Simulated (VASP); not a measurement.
# Band-edge properties of SnSe2, part 4 of 10

Wanted: where the band edges of SnSe2 lie, how heavy the carriers are and how strain moves the gap. The start is a cell from a database of measured crystal structures.

VASP 6.6.1, plane waves and PAW; the level of theory is named at each step.

So far, least gap on mesh and path (eV): step 3 (bands on a dense mesh, PBE) 0.492; step 4 (bands with spin-orbit coupling, PBE, spin-orbit coupling) 0.501.

## 5. Dielectric tensor, Born charges and zone-centre modes (continued)

Level of this step: PBE; plane waves and PAW (Sn_d, Se) (VASP).

Parts of OUTCAR (step 5):

```text
   k-points           NKPTS =    131   k-points in BZ     NKDIM =    131   number of bands    NBANDS=     19

   NELECT =      26.0000    total number of electrons

  Total        1.4477040      1.4477040      0.9619992      0.0000000     -0.0000000      0.0000000
  in kB       30.0535971     30.0535971     19.9706130      0.0000000     -0.0000000      0.0000000
  external PRESSURE =      26.6926024 kB  Pullay stress =       0.0000000 kB

 POSITION                                       TOTAL-FORCE (eV/Angst)
 -----------------------------------------------------------------------------------
      0.00000      0.00000      0.00000         0.000000      0.000000      0.000000
     -0.00000      2.20028      1.60578        -0.000000     -0.000000      0.003368
      1.90550      1.10014      4.53022         0.000000      0.000000     -0.003368
 -----------------------------------------------------------------------------------
    total drift:                                0.000000     -0.000000      0.000000

 MACROSCOPIC STATIC DIELECTRIC TENSOR (including local field effects in DFT)
 ------------------------------------------------------
          12.711291     0.000000     0.000000
           0.000000    12.711291     0.000000
          -0.000000     0.000000    11.113053
 ------------------------------------------------------

 PIEZOELECTRIC TENSOR (including local field effects)  for field in x, y, z        (C/m^2)
          XX          YY          ZZ          XY          YZ          ZX
  --------------------------------------------------------------------------------
  x     0.00000     0.00000     0.00000     0.00000     0.00000     0.00000
  y     0.00000     0.00000     0.00000     0.00000     0.00000     0.00000
  z     0.00000     0.00000     0.00000     0.00000     0.00000     0.00000

 BORN EFFECTIVE CHARGES (including local field effects) (in |e|, cummulative output)
 ---------------------------------------------------------------------------------
 ion    1
    1     5.11623     0.00000    -0.00000
    2     0.00000     5.11623     0.00000
    3    -0.00000     0.00000     2.24674
 ion    2
    1    -2.55812    -0.00000     0.00000
    2    -0.00000    -2.55812    -0.00000
    3     0.00000     0.00000    -1.12337
 ion    3
    1    -2.55812    -0.00000     0.00000
    2    -0.00000    -2.55812    -0.00000
    3     0.00000     0.00000    -1.12337

 Eigenvectors and eigenvalues of the dynamical matrix
 ----------------------------------------------------

   1 f  =    7.372888 THz    46.325224 2PiTHz  245.933085 cm-1    30.491803 meV
             X         Y         Z           dx          dy          dz
      0.000000  0.000000  0.000000     0.000000    0.000000   -0.756560
     -0.000000  2.200282  1.605781     0.000000    0.000000    0.462394
      1.905500  1.100141  4.530219    -0.000000   -0.000000    0.462394

   2 f  =    5.479740 THz    34.430221 2PiTHz  182.784448 cm-1    22.662373 meV
             X         Y         Z           dx          dy          dz
      0.000000  0.000000  0.000000     0.000000    0.000000    0.000000
     -0.000000  2.200282  1.605781     0.000000    0.000000    0.707107
      1.905500  1.100141  4.530219    -0.000000   -0.000000   -0.707107

   3 f  =    4.342130 THz    27.282410 2PiTHz  144.837879 cm-1    17.957600 meV
             X         Y         Z           dx          dy          dz
      0.000000  0.000000  0.000000    -0.519013   -0.550478   -0.000000
     -0.000000  2.200282  1.605781     0.317199    0.336429    0.000000
      1.905500  1.100141  4.530219     0.317199    0.336429   -0.000000

   4 f  =    4.342130 THz    27.282410 2PiTHz  144.837879 cm-1    17.957600 meV
             X         Y         Z           dx          dy          dz
      0.000000  0.000000  0.000000     0.550478   -0.519013    0.000000
     -0.000000  2.200282  1.605781    -0.336429    0.317199    0.000000
      1.905500  1.100141  4.530219    -0.336429    0.317199    0.000000

   5 f  =    3.604997 THz    22.650864 2PiTHz  120.249756 cm-1    14.909063 meV
             X         Y         Z           dx          dy          dz
      0.000000  0.000000  0.000000    -0.000000    0.000000    0.000000
     -0.000000  2.200282  1.605781     0.485080    0.514487    0.000000
      1.905500  1.100141  4.530219    -0.485080   -0.514487    0.000000

   6 f  =    3.604997 THz    22.650864 2PiTHz  120.249756 cm-1    14.909063 meV
             X         Y         Z           dx          dy          dz
      0.000000  0.000000  0.000000     0.000000    0.000000   -0.000000
     -0.000000  2.200282  1.605781    -0.514487    0.485080   -0.000000
      1.905500  1.100141  4.530219     0.514487   -0.485080   -0.000000

   7 f/i=    0.006714 THz     0.042185 2PiTHz    0.223956 cm-1     0.027767 meV
             X         Y         Z           dx          dy          dz
      0.000000  0.000000  0.000000    -0.523827    0.391413    0.000000
     -0.000000  2.200282  1.605781    -0.428553    0.320223    0.000000
      1.905500  1.100141  4.530219    -0.428553    0.320223    0.000000

   8 f/i=    0.006714 THz     0.042185 2PiTHz    0.223956 cm-1     0.027767 meV
             X         Y         Z           dx          dy          dz
      0.000000  0.000000  0.000000    -0.391413   -0.523827    0.000000
     -0.000000  2.200282  1.605781    -0.320223   -0.428553    0.000000
      1.905500  1.100141  4.530219    -0.320223   -0.428553    0.000000

   9 f/i=    0.011263 THz     0.070767 2PiTHz    0.375688 cm-1     0.046579 meV
             X         Y         Z           dx          dy          dz
      0.000000  0.000000  0.000000    -0.000000    0.000000   -0.653925
     -0.000000  2.200282  1.605781    -0.000000    0.000000   -0.534969
      1.905500  1.100141  4.530219    -0.000000    0.000000   -0.534969

 MACROSCOPIC STATIC DIELECTRIC TENSOR IONIC CONTRIBUTION
 ------------------------------------------------------
          11.732291     0.000000    -0.000000
           0.000000    11.732291     0.000000
          -0.000000     0.000000     0.784730
 ------------------------------------------------------

 ELASTIC MODULI CONTR FROM IONIC RELAXATION (kBar)
 Direction    XX          YY          ZZ          XY          YZ          ZX
 --------------------------------------------------------------------------------
 XX        -130.6166   -110.4296   -316.6700     -0.0000     43.6572      0.0000
 YY        -110.4296   -130.6166   -316.6700     -0.0000    -43.6572     -0.0000
 ZZ        -316.6700   -316.6700   -832.0385     -0.0000     -0.0000     -0.0000
 XY          -0.0000     -0.0000     -0.0000    -10.0935     -0.0000     56.5888
 YZ          43.6572    -43.6572     -0.0000     -0.0000   -188.8290     -0.0000
 ZX           0.0000     -0.0000     -0.0000     56.5888     -0.0000   -317.2627
 --------------------------------------------------------------------------------

 PIEZOELECTRIC TENSOR IONIC CONTR  for field in x, y, z        (C/m^2)
          XX          YY          ZZ          XY          YZ          ZX
  --------------------------------------------------------------------------------
  x    -0.00000    -0.00000    -0.00000    -0.00000     0.00000     0.00000
  y    -0.00000    -0.00000    -0.00000    -0.00000    -0.00000     0.00000
  z    -0.00000    -0.00000    -0.00000    -0.00000    -0.00000     0.00000

[... 7 parts as in an earlier step ...]

[... 3 further parts left out ...]
```

Energies printed during the response cycles are not total energies of the cell. The dielectric response converges more slowly with the mesh than energies do, so tensor and charges may still move on a finer one.

This step gave:

```
bands                          : 19
irreducible k points           : 131
pressure of the cell           : 2.669 GPa
largest force of the cell      : 0.003368 eV/Å
Fermi energy                   : 4.377 eV
valence top at k               : 0.08333, 0.08333, 0
conduction bottom at k         : 0, 0.4167, 0.375
gap on the k-mesh              : 0.4923 eV
least direct gap on the k-mesh : 1.080 eV
```

Electronic dielectric tensor with local fields:

```
12.71  0.00  0.00
 0.00 12.71  0.00
 0.00  0.00 11.11
```

Ionic part of the static dielectric tensor:

```
11.73  0.00  0.00
 0.00 11.73  0.00
 0.00  0.00  0.78
```

Born effective charge (e), principal values of the symmetric part by kind of site:

| atom | atoms with these values | low | middle | high | mean |
| --- | --- | --- | --- | --- | --- |
| Sn1 | 1 | 2.25 | 5.12 | 5.12 | 4.16 |
| Se2 | 2 | -2.56 | -2.56 | -1.12 | -2.08 |

In full for Sn1:

```
5.12 0.00 0.00
0.00 5.12 0.00
0.00 0.00 2.25
```

Lines of the infrared spectrum (strongest = 100):

| position (cm⁻¹) | lines merged | squared mode dipole, relative |
| --- | --- | --- |
| 120 | 2 | 0.0 |
| 145 | 2 | 100 |
| 183 | 1 | 0.0 |
| 246 | 1 | 10 |

Transverse limit, no LO-TO splitting. Modes at Γ, with each element's share of the kinetic energy:

```
mode  frequency (cm⁻¹)  symmetry      IR  Sn %  Se %
   1              -0.4  acoustic  1.7e-7    43    57
   2              -0.2  acoustic  8.8e-7    43    57
   3              -0.2  acoustic  8.8e-7    43    57
   4             120.2        Eg       0     0   100
   5             120.2        Eg       0     0   100
   6             144.8        Eu    0.39    57    43
   7             144.8        Eu    0.39    57    43
   8             182.8       A1g       0     0   100
   9             245.9       A2u   0.074    57    43
```

Displacements in mode 5 (120.2 cm⁻¹), the largest set to 1:
```
Sn1  0.00  0.00  0.00
Se2  0.94  1.00  0.00
Se3 -0.94 -1.00  0.00
```

Displacements in mode 7 (144.8 cm⁻¹), the largest set to 1:
```
Sn1 -0.94 -1.00  0.00
Se2  0.71  0.75  0.00
Se3  0.71  0.75  0.00
```

## 6. Bands on the mesh of the strain series

The unstrained gap is taken on the mesh of the strained cells, so that mesh errors cancel.

Contents of INCAR:

```
SYSTEM = SnSe2
PREC = Accurate
ENCUT = 400
EDIFF = 1E-06
NELM = 100
ISMEAR = 0
SIGMA = 0.02
LREAL = .FALSE.
ALGO = Normal
GGA = PE
NBANDS = 26
LORBIT = 11
LWAVE = .FALSE.
LCHARG = .FALSE.
KPAR = 4
ISIF = 2
```

Contents of POSCAR:

```
SnSe2
1.0
    3.8110000810      0.0000000000      0.0000000000
   -1.9055000400      3.3004228840      0.0000000000
    0.0000000000      0.0000000000      6.1360000000
Sn Se
1 2
Direct
    0.0000000000      0.0000000000      0.0000000000
    0.3333333330      0.6666666670      0.2616983547
    0.6666666670      0.3333333330      0.7383016453
```

Contents of KPOINTS:

```
Automatic mesh
0
Gamma
8 8 6
0 0 0
```

Contents of KPOINTS_OPT:

```
Line mode
16
Line-mode
Reciprocal
  0.00000000   0.00000000   0.00000000 GAMMA
  0.50000000   0.00000000   0.00000000 M

  0.50000000   0.00000000   0.00000000 M
  0.33333333   0.33333333   0.00000000 K

  0.33333333   0.33333333   0.00000000 K
  0.00000000   0.00000000   0.00000000 GAMMA

  0.00000000   0.00000000   0.00000000 GAMMA
  0.00000000   0.00000000   0.50000000 A

  0.00000000   0.00000000   0.50000000 A
  0.50000000   0.00000000   0.50000000 L

  0.50000000   0.00000000   0.50000000 L
  0.33333333   0.33333333   0.50000000 H

  0.33333333   0.33333333   0.50000000 H
  0.00000000   0.00000000   0.50000000 A

  0.50000000   0.00000000   0.50000000 L
  0.50000000   0.00000000   0.00000000 M

  0.33333333   0.33333333   0.00000000 K
  0.33333333   0.33333333   0.50000000 H
```

The projector-augmented-wave data sets are Sn_d and Se (PBE family, release 64).

Launch:

```console
> mpirun -np 4 vasp_std
```

The program printed:

```text
[... set-up lines as in an earlier step ...]
 entering main loop
       N       E                     dE             d eps       ncg     rms          rms(c)
DAV:   1     0.186541536756E+03    0.18654E+03   -0.98984E+03  2778   0.949E+02
DAV:   2     0.108500363695E+02   -0.17569E+03   -0.16527E+03  2768   0.301E+02
DAV:   3    -0.113352005683E+02   -0.22185E+02   -0.21817E+02  3238   0.890E+01
DAV:   4    -0.120419691134E+02   -0.70677E+00   -0.70589E+00  3072   0.173E+01
DAV:   5    -0.120576277465E+02   -0.15659E-01   -0.15657E-01  3598   0.258E+00    0.495E+00
DAV:   6    -0.118205171830E+02    0.23711E+00   -0.42144E-01  3858   0.552E+00    0.312E+00
DAV:   7    -0.118041215928E+02    0.16396E-01   -0.12024E-01  3208   0.178E+00    0.104E+00
DAV:   8    -0.118043692492E+02   -0.24766E-03   -0.96690E-03  3204   0.726E-01    0.258E-01
DAV:   9    -0.118047883427E+02   -0.41909E-03   -0.12405E-03  2850   0.211E-01    0.751E-02
DAV:  10    -0.118048019346E+02   -0.13592E-04   -0.11885E-04  3252   0.583E-02    0.296E-02
DAV:  11    -0.118048263765E+02   -0.24442E-04   -0.31806E-05  2836   0.288E-02    0.720E-03
DAV:  12    -0.118048268940E+02   -0.51752E-06   -0.10568E-06  2682   0.550E-03
   1 F= -.11804827E+02 E0= -.11804827E+02  d E =-.141371E-26
 Start KPOINTS_OPT (optional k-point list driver)
k-point batch [1-50\144]
       N       E                     dE             ncg
DAV:   1     0.769392554753E+03   -0.23506E+05     2788
DAV:   2    -0.805050127676E+04   -0.88199E+04     2770
DAV:   3    -0.916543190107E+04   -0.11149E+04     3150
DAV:   4    -0.920099169153E+04   -0.35560E+02     3128
DAV:   5    -0.920180111138E+04   -0.80942E+00     3590
DAV:   6    -0.920182591213E+04   -0.24801E-01     3226
DAV:   7    -0.920182720384E+04   -0.12917E-02     3978
DAV:   8    -0.920182720991E+04   -0.60681E-05     2572
DAV:   9    -0.920182721027E+04   -0.36592E-06     2358
[...]
k-point batch [101-144\144]
       N       E                     dE             ncg
DAV:   1     0.531076107539E+04   -0.29488E+05     2418
DAV:   2    -0.244682104029E+04   -0.77576E+04     2414
DAV:   3    -0.341729312212E+04   -0.97047E+03     2804
DAV:   4    -0.344702749488E+04   -0.29734E+02     2764
DAV:   5    -0.344770014500E+04   -0.67265E+00     3086
DAV:   6    -0.344772350292E+04   -0.23358E-01     2924
DAV:   7    -0.344772491189E+04   -0.14090E-02     3446
DAV:   8    -0.344772491785E+04   -0.59583E-05     2406
DAV:   9    -0.344772491806E+04   -0.21072E-06     2040
```

Elapsed: 33 s, on 4 MPI ranks of AMD EPYC 9R45, shared host; peak memory 0.9 GiB.

From OUTCAR (step 6):

```text
   k-points           NKPTS =     50   k-points in BZ     NKDIM =     50   number of bands    NBANDS=     26

   NELECT =      26.0000    total number of electrons

 E-fermi :   4.3663

 k-point     1 :       0.0000    0.0000    0.0000
  band No.  band energies     occupation
    ...
      9       3.6970      2.00000
     10       3.6970      2.00000
     11       3.9026      2.00000
     12       3.9026      2.00000
     13       4.0838      2.00000
     14       5.1628      0.00000
     15       7.3599      0.00000
     16       8.8922      0.00000
     17       8.8922      0.00000
     18      12.2658      0.00000
    ...

  Total        1.4597199      1.4597199      0.9574340      0.0000000      0.0000000      0.0000000
  in kB       30.3030418     30.3030418     19.8758417      0.0000000      0.0000000      0.0000000
  external PRESSURE =      26.8273085 kB  Pullay stress =       0.0000000 kB

 POSITION                                       TOTAL-FORCE (eV/Angst)
 -----------------------------------------------------------------------------------
      0.00000      0.00000      0.00000         0.000000      0.000000      0.000000
     -0.00000      2.20028      1.60578        -0.000000      0.000000     -0.001703
      1.90550      1.10014      4.53022         0.000000     -0.000000      0.001703
 -----------------------------------------------------------------------------------
    total drift:                                0.000000     -0.000000     -0.000000

  FREE ENERGIE OF THE ION-ELECTRON SYSTEM (eV)
  ---------------------------------------------------
  free  energy   TOTEN  =       -11.8048268940 eV

  energy  without entropy=      -11.8048268940  energy(sigma->0) =      -11.80482689

[... 7 parts as in an earlier step ...]

[... 9 further parts left out ...]
```

Numbers from this step:

```yaml
electronic_steps: 12
bands: 26
irreducible_k_points: 50
free_energy_toten: -11.80 eV
fermi_energy: 4.366 eV
pressure: 2.683 GPa
least_gap_on_mesh_and_path: 0.5226 eV
least_direct_gap_on_mesh_and_path: 1.079 eV
valence_top_at_k: 0.08889, 0.08889, 0
conduction_bottom_at_k: 0.5, 0, 0.3333
```

Electronic bands along the path, in eV, zero at the valence-band top; v1 is the highest filled band, c1 the lowest empty one:

| point | v4 | v3 | v2 | v1 | c1 | c2 | c3 | c4 |
| --- | --- | --- | --- | --- | --- | --- | --- | --- |
| Γ | -0.56 | -0.36 | -0.36 | -0.18 | 0.90 | 3.10 | 4.63 | 4.63 |
| 0.53 of the way | -2.53 | -1.91 | -0.40 | -0.13 | 1.79 | 3.83 | 5.17 | 5.53 |
| M | -3.12 | -2.49 | -1.54 | -0.30 | 1.16 | 3.63 | 5.07 | 5.14 |
| 0.47 of the way | -3.07 | -3.01 | -1.52 | -1.26 | 1.25 | 4.93 | 5.18 | 6.02 |
| K | -3.56 | -3.27 | -1.81 | -1.81 | 0.93 | 6.18 | 6.18 | 6.99 |
| 0.47 of the way | -3.44 | -1.50 | -1.41 | -0.34 | 1.86 | 4.97 | 5.06 | 5.55 |
| Γ | -0.56 | -0.36 | -0.36 | -0.18 | 0.90 | 3.10 | 4.63 | 4.63 |
| 0.47 of the way | -0.64 | -0.64 | -0.24 | -0.24 | 1.82 | 3.09 | 4.48 | 4.48 |
| A | -0.70 | -0.70 | -0.14 | -0.14 | 2.53 | 2.97 | 4.31 | 4.31 |
| 0.53 of the way | -1.94 | -1.69 | -1.48 | -0.52 | 1.38 | 4.48 | 5.56 | 5.59 |
| L | -2.26 | -2.06 | -0.98 | -0.81 | 0.62 | 3.95 | 4.59 | 5.71 |
| 0.53 of the way | -3.54 | -2.90 | -0.65 | -0.50 | 1.58 | 4.18 | 4.86 | 5.53 |
| H | -4.19 | -3.75 | -0.43 | -0.43 | 2.22 | 4.24 | 4.24 | 5.78 |
| 0.47 of the way | -2.80 | -2.13 | -1.00 | -0.89 | 2.01 | 4.45 | 5.52 | 5.66 |
| A | -0.70 | -0.70 | -0.14 | -0.14 | 2.53 | 2.97 | 4.31 | 4.31 |
| jump to L | -2.26 | -2.06 | -0.98 | -0.81 | 0.62 | 3.95 | 4.59 | 5.71 |
| 0.47 of the way | -2.65 | -2.38 | -0.96 | -0.57 | 0.61 | 3.93 | 5.25 | 5.56 |
| M | -3.12 | -2.49 | -1.54 | -0.30 | 1.16 | 3.63 | 5.07 | 5.14 |
| jump to K | -3.56 | -3.27 | -1.81 | -1.81 | 0.93 | 6.18 | 6.18 | 6.99 |
| 0.53 of the way | -3.96 | -3.55 | -1.04 | -1.04 | 1.59 | 5.05 | 5.05 | 6.38 |
| H | -4.19 | -3.75 | -0.43 | -0.43 | 2.22 | 4.24 | 4.24 | 5.78 |

Of the projections kept (Sn, Se), the largest for each band there; the rest of the weight can lie on other orbitals:

```csv
point,v4,v3,v2,v1,c1,c2,c3,c4
Γ,Se 0.80,Se 0.93,Se 0.93,Se 0.86,Se 0.58,Sn 0.55,Sn 0.72,Sn 0.72
M,Se 0.77,Se 0.70,Se 0.85,Se 0.93,Se 0.61,Sn 0.57,Sn 0.60,Se 0.65
K,Se 0.67,Se 0.64,Se 0.92,Se 0.92,Se 0.58,Se 0.62,Se 0.62,Sn 0.50
Γ,Se 0.80,Se 0.93,Se 0.93,Se 0.86,Se 0.58,Sn 0.55,Sn 0.72,Sn 0.72
A,Se 0.82,Se 0.82,Se 0.92,Se 0.92,Se 0.62,Sn 0.64,Sn 0.75,Sn 0.75
L,Se 0.67,Se 0.72,Se 0.89,Se 0.93,Se 0.59,Se 0.65,Sn 0.59,Sn 0.52
```

For the least gap on mesh and path, step 3 gave 0.492 eV; this run, with k-mesh 8×8×6 and points per path segment 16, gives 0.523 eV.

[end of part 4 of 10]

[Lines on the potential files, build, host, timing and source positions are cut from VASP's logs without a mark.]

[Logs are printed without paths, hosts, clocks, repeated set-up lines and the standing remarks that a program may print on its own settings, such as how far it seeks lower states.]

[Hosts, paths, dates, database ids (printed as entryN), source tags and the programs' standing remarks are cut or masked in the printed files.]

[In band tables of VASP the shares of atoms and orbitals are scaled to a sum of 1 inside the atoms' spheres.]
